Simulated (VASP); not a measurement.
## EuMg2Sb2: single point with PBE+U

The system is EuMg2Sb2.

```
Eu Sb Mg
1.0
     4.69500    0.00000    0.00000
    -2.34750    4.06599    0.00000
     0.00000    0.00000    7.72400
Eu Sb Mg
1 2 2
Direct
  0.00000 0.00000 0.00000
  0.33333 0.66667 0.25290
  0.66667 0.33333 0.74710
  0.66667 0.33333 0.36920
  0.33333 0.66667 0.63080
```

- Program: VASP 6.6.1
- Task: single point
- Functional: PBE
- Potentials or basis: VASP PAW PBE potentials, release 64 (Eu, Sb, Mg)
- Cutoff: 520 eV
- k mesh: 5 × 5 × 3
- Occupations: fermi-dirac, width 0.05 eV
- Spin: collinear spin, random start
- Starting moments: [-6.61, 0.0, 0.0, 0.0, 0.0] μB
- Hubbard terms: Eu f U = 4 eV
- Further INCAR settings: ALGO = Fast; EDIFF = 1e-07

```json
{
 "Pressure": "1.0 GPa",
 "Largest force": "0.053 eV/Å",
 "Band gap on the k mesh": "0.43 eV, indirect (least direct gap 1.05 eV)",
 "Net moment": "-7.00 μB per cell",
 "Site moments": "Eu -6.72; Sb +0.02; Mg +0.00 μB",
 "Valence electrons inside the program's atomic spheres": "Eu 14.85; Sb 2.56; Mg 0.33"
}
```

Forces on the atoms (eV/Å):
```
Eu   0.000  0.000  0.000
Sb   0.000  0.000 -0.053
Sb   0.000  0.000  0.053
Mg   0.000  0.000  0.048
Mg   0.000  0.000 -0.048
```

Stress tensor (GPa, compression positive):
```
1.14 0.00 0.00
0.00 1.14 0.00
0.00 0.00 0.74
```

Levels at points of the mesh, in eV from the valence-band top:
Spin up:
```
           k point  band 8  band 9  band 10  band 11  band 12  band 13  band 14  band 15  band 16  band 17
(0.00, 0.00, 0.00)   -1.47   -1.47    -0.42    -0.42    -0.32     1.19     1.46     2.14     2.51     7.75
```
Spin down:
```tsv
k point	band 17	band 18	band 19	band 20	band 21	band 22
(0.00, 0.00, 0.00)	-0.04	-0.04	0.00	1.30	1.83	1.98
```

Eigenvalues of the final occupation matrices:
| site | spin | trace | eigenvalues |
| --- | --- | --- | --- |
| site 1 f | 1 | 0.01 | 0.00 0.00 0.00 0.00 0.00 0.00 0.00 |
| site 1 f | 2 | 6.81 | 0.97 0.97 0.97 0.97 0.97 0.97 0.98 |

It took 5.2 min on 1 thread of AMD EPYC 9R45 (Zen 5), with other jobs on the host, peak memory 0.35 GiB.

The gap isn't set beside the measured one, since this odd mesh misses points on the zone boundary.

Caveat: spin-orbit coupling is left out, which moves the levels of the heavy elements; an odd mesh through Γ misses points on the zone boundary, where band edges often lie; a cell with one magnetic atom can't hold antiferromagnetic order, which such compounds often take. The state reached can hang on the start; a lower one may exist.
